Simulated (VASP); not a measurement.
# CeO2 (Fm-3m) in VASP: a series of runs

Runs on CeO2. Level: PBE. Tasks: single point.

Everything below comes from runs of VASP 6.6.1. Logs are shortened: lines on timing, memory, paths and dates and some standing lists are left out, and cuts for length are marked.

**1. Starting point**

Symmetry: Fm-3m, No. 225, cubic system. Conventional cell: a = 5.407 Å, b = 5.407 Å, c = 5.407 Å, α = 90.00°, β = 90.00°, γ = 90.00°. Ce (site symmetry m-3m) has 8 O at 2.34 Å as nearest neighbours. O (site symmetry -43m) is surrounded by 4 Ce at 2.34 Å.

**2. Single point, PBE**

INCAR reads:

```
SYSTEM = CeO2
PREC     = Accurate       ! precision mode
ENCUT    = 520            ! plane-wave cutoff, eV
EDIFF    = 1E-6           ! SCF threshold, eV
ISMEAR   = 0              ! smearing method
SIGMA    = 0.05           ! smearing width, eV
LREAL    = .FALSE.        ! projectors in reciprocal space
LASPH    = .TRUE.         ! aspherical terms in the spheres
NELM     = 100            ! most SCF steps
ALGO     = Normal         ! electronic algorithm
ISIF     = 2              ! what is computed and relaxed
LWAVE    = .FALSE.        ! write WAVECAR
LCHARG   = .FALSE.        ! write CHGCAR
GGA      = PE             ! functional
NBANDS   = 19             ! bands
```

KPOINTS reads:

```
regular mesh
0
G
  12 12 12
  0 0 0
```

POSCAR reads:

```
CeO2
1.0
    0.0000000000      2.7036500000      2.7036500000
    2.7036500000      0.0000000000      2.7036500000
    2.7036500000      2.7036500000      0.0000000000
Ce O
1 2
Direct
    0.0000000000      0.0000000000      0.0000000000
    0.2500000000      0.2500000000      0.2500000000
    0.7500000000      0.7500000000      0.7500000000
```

Potentials or basis: VASP PAW PBE potentials, release 64 (Ce, O).

Run with:

```bash
cat potpaw_PBE.64/Ce/POTCAR potpaw_PBE.64/O/POTCAR > POTCAR
mpirun -np 1 vasp_std > vasp.out
```

OUTCAR:

```text
SYSTEM = CeO2
   PREC = Accurate
   ENCUT = 520
   EDIFF = 1E-6
   ISMEAR = 0
   LREAL = .FALSE.
   LASPH = .TRUE.
   NELM = 100
   ISIF = 2
   GGA = PE

 ion  position               nearest neighbor table
   1  0.000  0.000  0.000-   3 2.34   3 2.34   3 2.34   2 2.34   3 2.34   2 2.34   2 2.34   2 2.34

   2  0.250  0.250  0.250-   1 2.34   1 2.34   1 2.34   1 2.34
   3  0.750  0.750  0.750-   1 2.34   1 2.34   1 2.34   1 2.34

  LATTYP: Found a face centered cubic cell.
 ALAT       =     5.4073000000

  Lattice vectors:

 A1 = (   0.0000000000,   2.7036500000,   2.7036500000)
 A2 = (   2.7036500000,   0.0000000000,   2.7036500000)
 A3 = (   2.7036500000,   2.7036500000,   0.0000000000)

Analysis of symmetry for initial positions (statically):
=====================================================================
 Subroutine PRICEL returns:
 Original cell was already a primitive cell.

 Routine SETGRP: Setting up the symmetry group for a
 face centered cubic supercell.

 Subroutine GETGRP returns: Found 48 space group operations
 (whereof 48 operations were pure point group operations)
 out of a pool of 48 trial point group operations.

The static configuration has the point symmetry O_h .

Analysis of symmetry for dynamics (positions and initial velocities):
=====================================================================
 Subroutine PRICEL returns:
 Original cell was already a primitive cell.

 Routine SETGRP: Setting up the symmetry group for a
 face centered cubic supercell.

 Subroutine GETGRP returns: Found 48 space group operations
 (whereof 48 operations were pure point group operations)
 out of a pool of 48 trial point group operations.

The dynamic configuration has the point symmetry O_h .

 Subroutine INISYM returns: Found 48 space group operations
 (whereof 48 operations are pure point group operations),
 and found     1 'primitive' translations

----------------------------------------------------------------------------------------

                                     Primitive cell

  volume of cell :      39.5259

  direct lattice vectors                    reciprocal lattice vectors
     0.000000000  2.703650000  2.703650000    -0.184935180  0.184935180  0.184935180
     2.703650000  0.000000000  2.703650000     0.184935180 -0.184935180  0.184935180
     2.703650000  2.703650000  0.000000000     0.184935180  0.184935180 -0.184935180

  length of vectors
     3.823538498  3.823538498  3.823538498     0.320317128  0.320317128  0.320317128

  position of ions in fractional coordinates (direct lattice)
     0.000000000  0.000000000  0.000000000
     0.250000000  0.250000000  0.250000000
     0.750000000  0.750000000  0.750000000

  ion indices of the primitive-cell ions
   primitive index   ion index
                 1           1
                 2           2
                 3           3

----------------------------------------------------------------------------------------

 KPOINTS: regular mesh

Automatic generation of k-mesh.
 Grid dimensions read from file:
 generate k-points for:   12   12   12

 Generating k-lattice:

  Cartesian coordinates                     Fractional coordinates (reciprocal lattice)
    -0.015411265  0.015411265  0.015411265     0.083333333  0.000000000  0.000000000
     0.015411265 -0.015411265  0.015411265     0.000000000  0.083333333  0.000000000
     0.015411265  0.015411265 -0.015411265     0.000000000  0.000000000  0.083333333

  Length of vectors
     0.026693094  0.026693094  0.026693094

  Shift w.r.t. Gamma in fractional coordinates (k-lattice)
     0.000000000  0.000000000  0.000000000

 Subroutine IBZKPT returns following result:
 ===========================================

 Found     72 irreducible k-points:

 Following reciprocal coordinates:
            Coordinates               Weight
  0.000000  0.000000  0.000000      1.000000
  0.083333  0.000000  0.000000      8.000000
  0.166667  0.000000  0.000000      8.000000
  0.250000  0.000000  0.000000      8.000000
  0.333333  0.000000  0.000000      8.000000
  0.416667  0.000000  0.000000      8.000000
[... 16 lines left out ...]
  0.500000  0.166667  0.000000     24.000000
 -0.416667  0.166667  0.000000     24.000000
 [... further k-points ...]
   k-points           NKPTS =     72   k-points in BZ     NKDIM =     72   number of bands    NBANDS=     19
   number of dos      NEDOS =    301   number of ions     NIONS =      3
   total plane-waves  NPLWV =  21952
   dimension x,y,z NGX =    28 NGY =   28 NGZ =   28
   dimension x,y,z NGXF=    56 NGYF=   56 NGZF=   56
   ions per type =               1   2
   NGX,Y,Z   is equivalent  to a cutoff of  12.17, 12.17, 12.17 a.u.
   NGXF,Y,Z  is equivalent  to a cutoff of  24.35, 24.35, 24.35 a.u.
 SYSTEM =  CeO2
   PREC   = accura    normal or accurate (medium, high low for compatibility)
   ISTART =      0    job   : 0-new  1-cont  2-samecut
   ICHARG =      2    charge: 1-file 2-atom 10-const
   ISPIN  =      1    spin polarized calculation?
   LNONCOLLINEAR =      F non collinear calculations
   LSORBIT =      F    spin-orbit coupling
   LASPH  =      T    aspherical Exc in radial PAW
   ENCUT  =  520.0 eV  38.22 Ry    6.18 a.u.   7.11  7.11  7.11*2*pi/ulx,y,z
   NELM   =    100;   NELMIN=  2; NELMDL= -5     # of ELM steps
   EDIFF  = 0.1E-05   stopping-criterion for ELM
   LREAL  =      F    real-space projection
   EDIFFG = 0.1E-04   stopping-criterion for IOM
   NSW    =      0    number of steps for IOM
   IBRION =     -1    ionic relax: 0-MD 1-quasi-New 2-CG
   NFREE  =      0    steps in history (QN), initial steepest desc. (CG)
   ISIF   =      2    stress and relaxation
   ISYM   =      2    0-nonsym 1-usesym 2-fastsym
   POTIM  = 0.5000    time-step for ionic-motion
   TEBEG  =    0.0;   TEEND  =   0.0 temperature during run
   PSTRESS=    0.0 pullay stress
   NELECT =      24.0000    total number of electrons
   NUPDOWN=      -1.0000    fix difference up-down
   EMIN   =  10.00;   EMAX   =-10.00  energy-range for DOS
   EFERMI =   0.00;   METHOD = LEGACY
   ISMEAR =     0;   SIGMA  =   0.05  broadening in eV -4-tet -1-fermi 0-gaus
   EFERMI_NEDOS =   21; number of points for ismear=-14 and -15
   IALGO  =     38    algorithm
   IMIX   =      4    mixing-type and parameters
     AMIX     =   0.40;   BMIX     =  1.00
     AMIX_MAG =   1.60;   BMIX_MAG =  1.00
  volume/ion in A,a.u.               =      13.18        88.91
  Fermi-wavevector in a.u.,A,eV,Ry     =   1.386282  2.619692 26.147357  1.921777
  Thomas-Fermi vector in A             =   2.510612
   LORBIT       =      0    0 simple, 1 ext, 2 COOP (PROOUT), +10 PAW based schemes
   GGA     = PE    functional components
   LHFCALC =     F    Hartree Fock is set to
   AEXX    =    0.0000 exact exchange contribution
   IVDW    =     0    specifies the selected vdW correction
   LEPSILON=     F    determine dielectric tensor
   LRPA    =     F    only Hartree local field effects (RPA)
 non-spin polarized calculation
 Gauss-broadening in eV      SIGMA  =   0.05
  energy-cutoff  :      520.00
  volume of cell :       39.53
 maximum number of plane-waves:      1090
   NGX = 15   NGY = 15   NGZ = 15

 number of electron      23.9999995 magnetization

 Free energy of the ion-electron system (eV)
  ---------------------------------------------------
  ext. energy  EPLUGINS =         0.00000000
  ---------------------------------------------------
  free energy    TOTEN  =       -26.20575024 eV

  energy without entropy =      -26.20575024  energy(sigma->0) =      -26.20575024

 E-fermi :   5.6867     XC(G=0): -11.3371

 val. band max:        5.3698594572   @ k =  -0.2500   0.2500   0.0000
 cond. band min:       7.3262559891   @ k =   0.5000   0.0000   0.0000
 fundamental gap:      1.9563965319
 Fermi energy:         5.6867368856

 k-point     1 :       0.0000    0.0000    0.0000
  band No.  band energies     occupation
      1     -27.0493      2.00000
      2     -10.9714      2.00000
      3     -10.0257      2.00000
      4      -9.1922      2.00000
      5      -9.1922      2.00000
      6      -9.1922      2.00000
[... 11 lines left out ...]
     18       8.3194      0.00000
     19       8.3194      0.00000

 k-point     2 :       0.0833    0.0000    0.0000
  band No.  band energies     occupation
      1     -27.0352      2.00000
      2     -11.2420      2.00000
      3     -10.0787      2.00000
      4      -9.2096      2.00000
      5      -9.2096      2.00000
      6      -8.9167      2.00000
[... 11 lines left out ...]
     18       8.2730      0.00000
     19       8.2730      0.00000

 k-point     3 :       0.1667    0.0000    0.0000
  band No.  band energies     occupation
      1     -26.9970      2.00000
      2     -11.7697      2.00000
      3     -10.2425      2.00000
      4      -9.2564      2.00000
      5      -9.2564      2.00000
      6      -8.3462      2.00000
[... 11 lines left out ...]
     18       8.1829      0.00000
     19       8.1829      0.00000

 k-point     4 :       0.2500    0.0000    0.0000
  band No.  band energies     occupation
      1     -26.9440      2.00000
      2     -12.2989      2.00000
      3     -10.4572      2.00000
      4      -9.3187      2.00000
      5      -9.3187      2.00000
      6      -7.7428      2.00000
[... 11 lines left out ...]
     18       8.1257      0.00000
     19       8.1257      0.00000

 k-point     5 :       0.3333    0.0000    0.0000
  band No.  band energies     occupation
      1     -26.8897      2.00000
      2     -12.7311      2.00000
      3     -10.6546      2.00000
      4      -9.3794      2.00000
      5      -9.3794      2.00000
      6      -7.2275      2.00000
[... 11 lines left out ...]
     18       8.1241      0.00000
     19       8.1241      0.00000
[... 334 lines left out ...]
      2     -12.6227      2.00000
      3     -10.9243      2.00000
      4      -9.4940      2.00000
      5      -9.0037      2.00000
      6      -7.3567      2.00000
[... 11 lines left out ...]
     18       8.0852      0.00000
     19       8.1054      0.00000

 k-point    22 :       0.4167    0.1667    0.0000
  band No.  band energies     occupation
      1     -26.8452      2.00000
      2     -12.8578      2.00000
      3     -11.3112      2.00000
      4      -9.5317      2.00000
      5      -8.7762      2.00000
      6      -7.1115      2.00000
[... 11 lines left out ...]
     18       8.0731      0.00000
     19       8.2078      0.00000

 k-point    23 :       0.5000    0.1667    0.0000
  band No.  band energies     occupation
      1     -26.8167      2.00000
      2     -12.9715      2.00000
      3     -11.5799      2.00000
      4      -9.5346      2.00000
      5      -8.6202      2.00000
      6      -6.9925      2.00000
[... 11 lines left out ...]
     18       8.0550      0.00000
     19       8.2935      0.00000

 k-point    24 :      -0.4167    0.1667    0.0000
  band No.  band energies     occupation
      1     -26.8130      2.00000
      2     -12.9541      2.00000
      3     -11.6912      2.00000
      4      -9.5019      2.00000
      5      -8.5314      2.00000
      6      -7.0353      2.00000
[... 11 lines left out ...]
     18       8.0147      0.00000
     19       8.3061      0.00000

 [... further k-points ...]
[... 5 lines left out ...]
  --------------------------------------------------------------------------------------
  -------------------------------------------------------------------------------------
  Total        1.4401995      1.4401995      1.4401995      0.0000000      0.0000000     -0.0000000
  in kB       58.3783527     58.3783527     58.3783527      0.0000000      0.0000000     -0.0000000
  external PRESSURE =      58.3783527 kB  Pullay stress =       0.0000000 kB

 VOLUME and BASIS-vectors are now :
 -----------------------------------------------------------------------------
  energy-cutoff  :      520.00
  volume of cell :       39.53
      direct lattice vectors                 reciprocal lattice vectors
     0.000000000  2.703650000  2.703650000    -0.184935180  0.184935180  0.184935180
     2.703650000  0.000000000  2.703650000     0.184935180 -0.184935180  0.184935180
     2.703650000  2.703650000  0.000000000     0.184935180  0.184935180 -0.184935180

 POSITION                                       TOTAL-FORCE (eV/Angst)
 -----------------------------------------------------------------------------------
      0.00000      0.00000      0.00000        -0.000000      0.000000     -0.000000
      1.35183      1.35183      1.35183        -0.000000     -0.000000     -0.000000
      4.05548      4.05548      4.05548         0.000000      0.000000      0.000000
 -----------------------------------------------------------------------------------
    total drift:                                0.000000      0.000000      0.000000

  FREE ENERGIE OF THE ION-ELECTRON SYSTEM (eV)
  ---------------------------------------------------
  free  energy   TOTEN  =       -26.2057502432 eV

  energy  without entropy=      -26.2057502432  energy(sigma->0) =      -26.20575024
```

Wall time 43 s (1 thread of AMD EPYC 9R45 (Zen 5), shared host); peak memory 0.18 GiB.

What came out:

| Property | Result |
| --- | --- |
| Free energy | -26.2058 eV |
| Pressure | 5.8 GPa |
| Band gap on the k mesh | 1.96 eV, indirect (least direct gap 2.06 eV) |

Caveat: spin-orbit coupling is left out, which moves the levels of the heavy elements; without U or exact exchange the f levels are misplaced, which can shift volumes.

**3. Single point, PBE**

This run uses another cell than the first one, of 13.60 Å³/atom, 1.032 times its volume.

INCAR reads:

```
SYSTEM = CeO2
  PREC = Accurate
  ENCUT = 520
  EDIFF = 1E-6
  ISMEAR = 0
  SIGMA = 0.05
  LREAL = .FALSE.
  LASPH = .TRUE.
  NELM = 100
  ALGO = Normal
  ISIF = 2
  LWAVE = .FALSE.
  LCHARG = .FALSE.
  GGA = PE
  NBANDS = 19
```

KPOINTS is that of step 2.

POSCAR reads:

```
CeO2
1.0
    0.0000000000      2.7321272437      2.7321272437
    2.7321272437      0.0000000000      2.7321272437
    2.7321272437      2.7321272437      0.0000000000
Ce O
1 2
Direct
    0.0000000000      0.0000000000      0.0000000000
    0.2500000000      0.2500000000      0.2500000000
    0.7500000000      0.7500000000      0.7500000000
```

Potentials or basis: VASP PAW PBE potentials, release 64 (Ce, O).

Run with:

```bash
cat potpaw_PBE.64/Ce/POTCAR potpaw_PBE.64/O/POTCAR > POTCAR
mpirun -np 1 vasp_std > vasp.out
```

Wall time 50 s (1 thread of AMD EPYC 9R45 (Zen 5), shared host); peak memory 0.19 GiB.

Results (log left out):

- Free energy: -26.2301 eV
- Pressure: 0.0 GPa
- Band gap on the k mesh: 1.87 eV, indirect (least direct gap 1.97 eV)

Levels at points of the mesh, in eV from the valence-band top:
```
           k point  band 10  band 11  band 12  band 13  band 14  band 15
(0.00, 0.00, 0.00)    -0.57    -0.57    -0.57     2.17     2.17     2.17
(0.50, 0.00, 0.00)    -1.18    -0.78    -0.78     1.87     2.04     2.04
(0.50, 0.50, 0.00)    -0.73    -0.73    -0.58     1.90     1.99     1.99
```

Caveat: spin-orbit coupling is left out, which moves the levels of the heavy elements; without U or exact exchange the f levels are misplaced, which can shift volumes.

[end of part 1 of 2]
